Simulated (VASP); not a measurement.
LaZn, 2 atoms in the cell. Symmetry: Pm-3m, No. 221, cubic system. The conventional cell has a = 3.756 Å, b = 3.756 Å, c = 3.756 Å, α = 90.00°, β = 90.00°, γ = 90.00°. La (site symmetry m-3m) has 8 Zn at 3.25 Å as nearest neighbours. Around Zn (site symmetry m-3m) lie 8 La at 3.25 Å. The cell comes from a database or a generator and needn't be the stable form of this composition.

```yaml
Program: VASP 6.6.1
Task: single point
Functional: PBE
Potentials_or_basis: VASP PAW PBE potentials, release 64 (La, Zn)
Cutoff: 520 eV
k_mesh: 9 × 9 × 9
Occupations: fermi-dirac, width 0.08 eV
Spin: no spin polarisation
Dipole_correction: no
Further_INCAR_settings: ALGO = Normal; EDIFF = 1e-06; NBANDS = 18
```

Potentials or basis: VASP PAW PBE potentials, release 64 (La, Zn).

The run is started by

```bash
$ cat potpaw_PBE.64/La/POTCAR potpaw_PBE.64/Zn/POTCAR > POTCAR
$ mpirun -np 1 vasp_std > vasp.out
```

Hardware: 1 thread of AMD EPYC 7571, with other jobs on the host.

Q: How long does it take, and how much memory?

A: Run time: 73 s on 1 thread of AMD EPYC 7571 (shared host), peak memory 0.16 GiB. Counts: scf iterations 13, k points 35.
